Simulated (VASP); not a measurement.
# TiAu (P4/nmm) in VASP: single point with r2SCAN

Aim: the single point of TiAu with r2SCAN.

All numbers are computed with VASP 6.6.1; they aren't measurements. Logs are shortened: lines on timing, memory, paths and dates and some standing lists are left out, and cuts for length are marked.

**1. The cell of the first run**

The structure is tetragonal, space group P4/nmm (No. 129). The conventional cell has a = 3.329 Å, b = 3.329 Å, c = 6.079 Å, α = 90.00°, β = 90.00°, γ = 90.00°. Within 3.6 Å of Ti (site symmetry 4mm) lie 6 Au at 2.72 to 3.06 Å and 8 Ti at 2.88 to 3.33 Å. Within 3.6 Å of Au (site symmetry 4mm) lie 6 Ti at 2.72 to 3.06 Å and 8 Au at 2.90 to 3.33 Å.

**2. Single point, r2SCAN**

POSCAR reads:

```
TiAu
1.0
    3.3287664594      0.0000000000      0.0000000000
    0.0000000000      3.3287664594      0.0000000000
    0.0000000000      0.0000000000      6.0789885807
Ti Au
2 2
Direct
    0.0000000000      0.5000000000      0.8638928167
    0.5000000000      0.0000000000      0.1361071833
    0.0000000000      0.5000000000      0.3608003096
    0.5000000000      0.0000000000      0.6391996904
```

INCAR.step1 reads:

```
PREC     = Accurate       # precision mode
ENCUT    = 520            # plane-wave cutoff, eV
ISMEAR   = 1              # smearing method
SIGMA    = 0.1            # smearing width, eV
LREAL    = F              # projectors in reciprocal space
LASPH    = T              # aspherical terms in the spheres
NELM     = 60             # most SCF steps
NBANDS   = 31             # bands
GGA      = PE             # functional
ALGO     = Normal         # electronic algorithm
EDIFF    = 1E-4           # SCF threshold, eV
LWAVE    = T              # write WAVECAR
LCHARG   = F              # write CHGCAR
```

INCAR.step2 reads:

```
PREC     = Accurate       # precision mode
ENCUT    = 520            # plane-wave cutoff, eV
EDIFF    = 1E-6           # SCF threshold, eV
ISMEAR   = 1              # smearing method
SIGMA    = 0.1            # smearing width, eV
LREAL    = F              # projectors in reciprocal space
LASPH    = T              # aspherical terms in the spheres
NELM     = 60             # most SCF steps
ALGO     = Normal         # electronic algorithm
ISIF     = 2              # what is computed and relaxed
LWAVE    = F              # write WAVECAR
LCHARG   = F              # write CHGCAR
METAGGA  = R2SCAN         # meta-GGA
LMIXTAU  = T            
NBANDS   = 31             # bands
ISTART   = 1
```

KPOINTS reads:

```
regular mesh
0
Gamma
  8 8 4
```

Potentials or basis: VASP PAW PBE potentials, release 64 (Ti_sv, Au).

Started as:

```bash
> cat potpaw_PBE.64/Ti_sv/POTCAR potpaw_PBE.64/Au/POTCAR > POTCAR
> cp INCAR.step1 INCAR
> mpirun -np 1 vasp_std > vasp.out
> cp INCAR.step2 INCAR
> mpirun -np 1 vasp_std > vasp.out
```

OUTCAR:

```text
PREC = Accurate
   ENCUT = 520
   EDIFF = 1E-6
   ISMEAR = 1
   LREAL = F
   LASPH = T
   NELM = 60
   ISIF = 2
   METAGGA = R2SCAN
   ISTART = 1

 ion  position               nearest neighbor table
   1  0.000  0.500  0.864-   4 2.72   4 2.72   4 2.72   4 2.72   2 2.88   2 2.88   2 2.88   2 2.88
                             3 3.02   3 3.06
   2  0.500  0.000  0.136-   3 2.72   3 2.72   3 2.72   3 2.72   1 2.88   1 2.88   1 2.88   1 2.88
                             4 3.02   4 3.06
   3  0.000  0.500  0.361-   2 2.72   2 2.72   2 2.72   2 2.72   4 2.90   4 2.90   4 2.90   4 2.90
                             1 3.02   1 3.06
   4  0.500  0.000  0.639-   1 2.72   1 2.72   1 2.72   1 2.72   3 2.90   3 2.90   3 2.90   3 2.90
                             2 3.02   2 3.06

  LATTYP: Found a simple tetragonal cell.
 ALAT       =     3.3287664594
 C/A-ratio  =     1.8261985798

  Lattice vectors:

 A1 = (   3.3287664594,   0.0000000000,   0.0000000000)
 A2 = (   0.0000000000,   3.3287664594,   0.0000000000)
 A3 = (   0.0000000000,   0.0000000000,   6.0789885807)

Analysis of symmetry for initial positions (statically):
=====================================================================
 Subroutine PRICEL returns:
 Original cell was already a primitive cell.

 Routine SETGRP: Setting up the symmetry group for a
 simple tetragonal supercell.

 Subroutine GETGRP returns: Found 16 space group operations
 (whereof  8 operations were pure point group operations)
 out of a pool of 16 trial point group operations.

The static configuration has the point symmetry D_2d.
 The point group associated with its full space group is D_4h.

Analysis of symmetry for dynamics (positions and initial velocities):
=====================================================================
 Subroutine PRICEL returns:
 Original cell was already a primitive cell.

 Routine SETGRP: Setting up the symmetry group for a
 simple tetragonal supercell.

 Subroutine GETGRP returns: Found 16 space group operations
 (whereof  8 operations were pure point group operations)
 out of a pool of 16 trial point group operations.

The dynamic configuration has the point symmetry D_2d.
 The point group associated with its full space group is D_4h.

 Subroutine INISYM returns: Found 16 space group operations
 (whereof  8 operations are pure point group operations),
 and found     1 'primitive' translations

----------------------------------------------------------------------------------------

                                     Primitive cell

  volume of cell :      67.3594

  direct lattice vectors                    reciprocal lattice vectors
     3.328766459  0.000000000  0.000000000     0.300411583  0.000000000  0.000000000
     0.000000000  3.328766459  0.000000000     0.000000000  0.300411583  0.000000000
     0.000000000  0.000000000  6.078988581     0.000000000  0.000000000  0.164501049

  length of vectors
     3.328766459  3.328766459  6.078988581     0.300411583  0.300411583  0.164501049

  position of ions in fractional coordinates (direct lattice)
     0.000000000  0.500000000  0.863892817
     0.500000000  0.000000000  0.136107183
     0.000000000  0.500000000  0.360800310
     0.500000000  0.000000000  0.639199690

  ion indices of the primitive-cell ions
   primitive index   ion index
                 1           1
                 2           2
                 3           3
                 4           4

----------------------------------------------------------------------------------------

 KPOINTS: regular mesh

Automatic generation of k-mesh.
 Grid dimensions read from file:
 generate k-points for:    8    8    4

 Generating k-lattice:

  Cartesian coordinates                     Fractional coordinates (reciprocal lattice)
     0.037551448  0.000000000  0.000000000     0.125000000  0.000000000  0.000000000
     0.000000000  0.037551448  0.000000000     0.000000000  0.125000000  0.000000000
     0.000000000  0.000000000  0.041125262     0.000000000  0.000000000  0.250000000

  Length of vectors
     0.037551448  0.037551448  0.041125262

  Shift w.r.t. Gamma in fractional coordinates (k-lattice)
     0.000000000  0.000000000  0.000000000

 Subroutine IBZKPT returns following result:
 ===========================================

 Found     45 irreducible k-points:

 Following reciprocal coordinates:
            Coordinates               Weight
  0.000000  0.000000  0.000000      1.000000
  0.125000  0.000000  0.000000      4.000000
  0.250000  0.000000  0.000000      4.000000
  0.375000  0.000000  0.000000      4.000000
  0.500000  0.000000  0.000000      2.000000
  0.125000  0.125000  0.000000      4.000000
[... 16 lines left out ...]
  0.375000  0.125000  0.250000     16.000000
  0.500000  0.125000  0.250000      8.000000
 [... further k-points ...]
   k-points           NKPTS =     45   k-points in BZ     NKDIM =     45   number of bands    NBANDS=     31
   number of dos      NEDOS =    301   number of ions     NIONS =      4
   total plane-waves  NPLWV =  37632
   dimension x,y,z NGX =    28 NGY =   28 NGZ =   48
   dimension x,y,z NGXF=    56 NGYF=   56 NGZF=   96
   ions per type =               2   2
   NGX,Y,Z   is equivalent  to a cutoff of  13.98, 13.98, 13.13 a.u.
   NGXF,Y,Z  is equivalent  to a cutoff of  27.97, 27.97, 26.25 a.u.
 SYSTEM =  unknown system
   PREC   = accura    normal or accurate (medium, high low for compatibility)
   ISTART =      1    job   : 0-new  1-cont  2-samecut
   ICHARG =      0    charge: 1-file 2-atom 10-const
   ISPIN  =      1    spin polarized calculation?
   LNONCOLLINEAR =      F non collinear calculations
   LSORBIT =      F    spin-orbit coupling
   LASPH  =      T    aspherical Exc in radial PAW
   ENCUT  =  520.0 eV  38.22 Ry    6.18 a.u.   6.19  6.19 11.30*2*pi/ulx,y,z
   NELM   =     60;   NELMIN=  2; NELMDL=  0     # of ELM steps
   EDIFF  = 0.1E-05   stopping-criterion for ELM
   LREAL  =      F    real-space projection
   EDIFFG = 0.1E-04   stopping-criterion for IOM
   NSW    =      0    number of steps for IOM
   IBRION =     -1    ionic relax: 0-MD 1-quasi-New 2-CG
   NFREE  =      0    steps in history (QN), initial steepest desc. (CG)
   ISIF   =      2    stress and relaxation
   ISYM   =      2    0-nonsym 1-usesym 2-fastsym
   POTIM  = 0.5000    time-step for ionic-motion
   TEBEG  =    0.0;   TEEND  =   0.0 temperature during run
   PSTRESS=    0.0 pullay stress
   NELECT =      46.0000    total number of electrons
   NUPDOWN=      -1.0000    fix difference up-down
   EMIN   =  10.00;   EMAX   =-10.00  energy-range for DOS
   EFERMI =   0.00;   METHOD = LEGACY
   ISMEAR =     1;   SIGMA  =   0.10  broadening in eV -4-tet -1-fermi 0-gaus
   EFERMI_NEDOS =   21; number of points for ismear=-14 and -15
   IALGO  =     38    algorithm
   IMIX   =      4    mixing-type and parameters
     AMIX     =   0.40;   BMIX     =  1.00
     AMIX_MAG =   1.60;   BMIX_MAG =  1.00
  volume/ion in A,a.u.               =      16.84       113.64
  Fermi-wavevector in a.u.,A,eV,Ry     =   1.441655  2.724334 28.277943  2.078370
  Thomas-Fermi vector in A             =   2.560263
   LORBIT       =      0    0 simple, 1 ext, 2 COOP (PROOUT), +10 PAW based schemes
   METAGGA = R2SCAN    functional components
   LHFCALC =     F    Hartree Fock is set to
   AEXX    =    0.0000 exact exchange contribution
   IVDW    =     0    specifies the selected vdW correction
   LEPSILON=     F    determine dielectric tensor
   LRPA    =     F    only Hartree local field effects (RPA)
 non-spin polarized calculation
 Methfessel and Paxton  Order N= 1 SIGMA  =   0.10
  energy-cutoff  :      520.00
  volume of cell :       67.36
 maximum number of plane-waves:      1840
 NGX is ok and might be reduce to    28
   NGX = 13   NGY = 13   NGZ = 23

 number of electron      46.0000003 magnetization

 Free energy of the ion-electron system (eV)
  ---------------------------------------------------
  ext. energy  EPLUGINS =         0.00000000
  ---------------------------------------------------
  free energy    TOTEN  =      -129.00700070 eV

  energy without entropy =     -129.00396802  energy(sigma->0) =     -129.00598981

 E-fermi :   9.3197     XC(G=0): -13.2098

 val. band max:        9.3061269392   @ k =   0.2500   0.2500   0.0000
 cond. band min:       9.3365375293   @ k =   0.3750   0.2500   0.0000
 fundamental gap:      0.0304105901
 Fermi energy:         9.3197309044

 k-point     1 :       0.0000    0.0000    0.0000
  band No.  band energies     occupation
      1     -50.2006      2.00000
      2     -50.1080      2.00000
      3     -25.4967      2.00000
      4     -25.3848      2.00000
      5     -25.3848      2.00000
      6     -25.3011      2.00000
[... 23 lines left out ...]
     30      12.1715      0.00000
     31      12.2047      0.00000

 k-point     2 :       0.1250    0.0000    0.0000
  band No.  band energies     occupation
      1     -50.1959      2.00000
      2     -50.1103      2.00000
      3     -25.4976      2.00000
      4     -25.4195      2.00000
      5     -25.3762      2.00000
      6     -25.2793      2.00000
[... 23 lines left out ...]
     30      11.8264      0.00000
     31      12.1573      0.00000

 k-point     3 :       0.2500    0.0000    0.0000
  band No.  band energies     occupation
      1     -50.1830      2.00000
      2     -50.1175      2.00000
      3     -25.5041      2.00000
      4     -25.4755      2.00000
      5     -25.3521      2.00000
      6     -25.2548      2.00000
[... 23 lines left out ...]
     30      12.0493      0.00000
     31      12.0771      0.00000

 k-point     4 :       0.3750    0.0000    0.0000
  band No.  band energies     occupation
      1     -50.1651      2.00000
      2     -50.1297      2.00000
      3     -25.5193      2.00000
      4     -25.5168      2.00000
      5     -25.3173      2.00000
      6     -25.2447      2.00000
[... 635 lines left out ...]
     30      11.8337      0.00000
     31      13.5863      0.00000

 k-point    23 :       0.3750    0.1250    0.2500
  band No.  band energies     occupation
      1     -50.1626      2.00000
      2     -50.1299      2.00000
      3     -25.5173      2.00000
      4     -25.5098      2.00000
      5     -25.3488      2.00000
      6     -25.2792      2.00000
[... 23 lines left out ...]
     30      12.0649      0.00000
     31      12.5214      0.00000

 k-point    24 :       0.5000    0.1250    0.2500
  band No.  band energies     occupation
      1     -50.1451      2.00000
      2     -50.1451      2.00000
      3     -25.5256      2.00000
      4     -25.5256      2.00000
      5     -25.3112      2.00000
      6     -25.3112      2.00000
[... 23 lines left out ...]
     30      12.1247      0.00000
     31      12.6926      0.00000

 [... further k-points ...]

------------------------ aborting loop because EDIFF is reached ----------------------------------------

  FORCE on cell =-STRESS in cart. coord.  units (eV):
  Direction    XX          YY          ZZ          XY          YZ          ZX
  --------------------------------------------------------------------------------------
  -------------------------------------------------------------------------------------
  Total        0.1807032      0.1807032      0.1162461      0.0000000      0.0000000      0.0000000
  in kB        4.2981198      4.2981198      2.7649735      0.0000000      0.0000000      0.0000000
  external PRESSURE =       3.7870711 kB  Pullay stress =       0.0000000 kB

 VOLUME and BASIS-vectors are now :
 -----------------------------------------------------------------------------
  energy-cutoff  :      520.00
  volume of cell :       67.36
      direct lattice vectors                 reciprocal lattice vectors
     3.328766459  0.000000000  0.000000000     0.300411583  0.000000000  0.000000000
     0.000000000  3.328766459  0.000000000     0.000000000  0.300411583  0.000000000
     0.000000000  0.000000000  6.078988581     0.000000000  0.000000000  0.164501049

 POSITION                                       TOTAL-FORCE (eV/Angst)
 -----------------------------------------------------------------------------------
      0.00000      1.66438      5.25159        -0.000000      0.000000     -0.004519
      1.66438      0.00000      0.82739         0.000000      0.000000      0.004519
      0.00000      1.66438      2.19330         0.000000      0.000000      0.001079
      1.66438      0.00000      3.88569        -0.000000      0.000000     -0.001079
 -----------------------------------------------------------------------------------
    total drift:                                0.000000      0.000000      0.000000

  FREE ENERGIE OF THE ION-ELECTRON SYSTEM (eV)
  ---------------------------------------------------
  free  energy   TOTEN  =      -129.0070006995 eV

  energy  without entropy=     -129.0039680228  energy(sigma->0) =     -129.00598981
```

It took 10 min on 1 thread of Intel Xeon 8259CL, shared host; peak memory 0.25 GiB.

Results:

| Item | Value |
| --- | --- |
| Free energy | -129.0070 eV |
| Pressure | 0.4 GPa |
| Largest force | 0.005 eV/Å |
| Band gap on the k mesh | zero (bands 23 and 24 overlap by 1.63 eV) |

Forces in eV/Å, atoms in the order of the input:
```
Ti   0.000  0.000 -0.005
Ti   0.000  0.000  0.005
Au   0.000  0.000  0.001
Au   0.000  0.000 -0.001
```

Caveat: the PAW data sets were made with another functional, which shifts forces and pressure a little; spin-orbit coupling is left out, which moves the levels of the heavy elements.

The gap in the log of VASP goes by the Fermi energy; the results here count the filled bands.